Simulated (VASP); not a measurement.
Here is a VASP 6.6.1 calculation.

POSCAR

```
TiHg
1.0
    2.9524444318      0.0000000000      0.0000000000
    0.0000000000      2.9524444318      0.0000000000
    0.0000000000      0.0000000000      4.0734807741
Ti Hg
1 1
Direct
    0.5000000000      0.5000000000      0.5000000000
    0.0000000000      0.0000000000      0.0000000000
```

INCAR.step1

```
PREC     = Accurate       # precision mode
ENCUT    = 520            # plane-wave cutoff, eV
ISMEAR   = 0              # smearing method
SIGMA    = 0.1            # smearing width, eV
LREAL    = F              # projectors in reciprocal space
LASPH    = T              # aspherical terms in the spheres
NELM     = 60             # most SCF steps
NBANDS   = 19             # bands
GGA      = PE             # functional
ALGO     = Normal         # electronic algorithm
EDIFF    = 1E-4           # SCF threshold, eV
LWAVE    = T              # write WAVECAR
LCHARG   = F              # write CHGCAR
```

File INCAR.step2:

```
PREC     = Accurate       # precision mode
ENCUT    = 520            # plane-wave cutoff, eV
EDIFF    = 1E-7           # SCF threshold, eV
ISMEAR   = 0              # smearing method
SIGMA    = 0.1            # smearing width, eV
LREAL    = F              # projectors in reciprocal space
LASPH    = T              # aspherical terms in the spheres
NELM     = 60             # most SCF steps
ALGO     = Normal         # electronic algorithm
ISIF     = 2              # what is computed and relaxed
LWAVE    = F              # write WAVECAR
LCHARG   = F              # write CHGCAR
METAGGA  = R2SCAN         # meta-GGA
LMIXTAU  = T            
NBANDS   = 19             # bands
ISTART   = 1
```

File KPOINTS:

```
Automatic mesh
0
Gamma
  14 14 10
```

Potentials or basis: VASP PAW PBE potentials, release 64 (Ti_sv, Hg).

Run with:

```bash
$ cat potpaw_PBE.64/Ti_sv/POTCAR potpaw_PBE.64/Hg/POTCAR > POTCAR
$ cp INCAR.step1 INCAR
$ mpirun -np 1 vasp_std > vasp.out
$ cp INCAR.step2 INCAR
$ mpirun -np 1 vasp_std > vasp.out
```

Predict the band gap on the k mesh.

zero (bands 12 and 13 overlap by 1.22 eV).

What does it give for the pressure?

4.8 GPa.

Stress tensor (GPa, compression positive):
```
4.91 0.00 0.00
0.00 4.91 0.00
0.00 0.00 4.70
```

Caveat: the cell stands under pressure; the PAW data sets were made with another functional, which shifts forces and pressure a little; spin-orbit coupling is left out, which moves the levels of the heavy elements.

Time and hardware: the r2SCAN single point behind this (2 atoms in its input) took 3 min of wall time on one MPI rank of Intel Xeon 6975P-C (Granite Rapids). The host was shared with other jobs, which can slow a run.
